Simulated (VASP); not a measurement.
**BePd: equation of state with PBE**

The system is BePd.

```xyz
2
Lattice="2.8130 0.0000 0.0000 0.0000 2.8130 0.0000 0.0000 0.0000 2.8130" Properties=species:S:1:pos:R:3 pbc="T T T"
Pd    1.4065    1.4065    1.4065
Be    0.0000    0.0000    0.0000
```

```
Program                : VASP 6.6.1
Task                   : equation of state
Functional             : PBE
Potentials or basis    : VASP PAW PBE potentials, release 64 (Pd, Be)
Cutoff                 : 520 eV
k mesh                 : 9 × 9 × 9
Occupations            : fermi-dirac, width 0.05 eV
Spin                   : no spin polarisation
Further INCAR settings : ALGO = Normal; EDIFF = 1e-07; NBANDS = 13
```

| Quantity | Value |
| --- | --- |
| Equilibrium volume | 11.31 Å³/atom |
| Bulk modulus | 175 GPa |
| Pressure derivative of the bulk modulus | 4.6 |

Energy against volume, from the lowest point:
```tsv
volume (Å³/atom)	energy (meV/atom)
10.462	40.54
10.684	21.24
10.907	8.50
11.130	1.62
11.352	0.00
11.575	3.07
11.797	10.36
```

All runs of the series together: 42 s on 1 thread of Intel(R) Xeon(R) Platinum 8559C (Emerald Rapids), with other jobs on the host.

PBE usually gives volumes a little too large and moduli too small. Zero-point motion and thermal expansion aren't in these numbers.
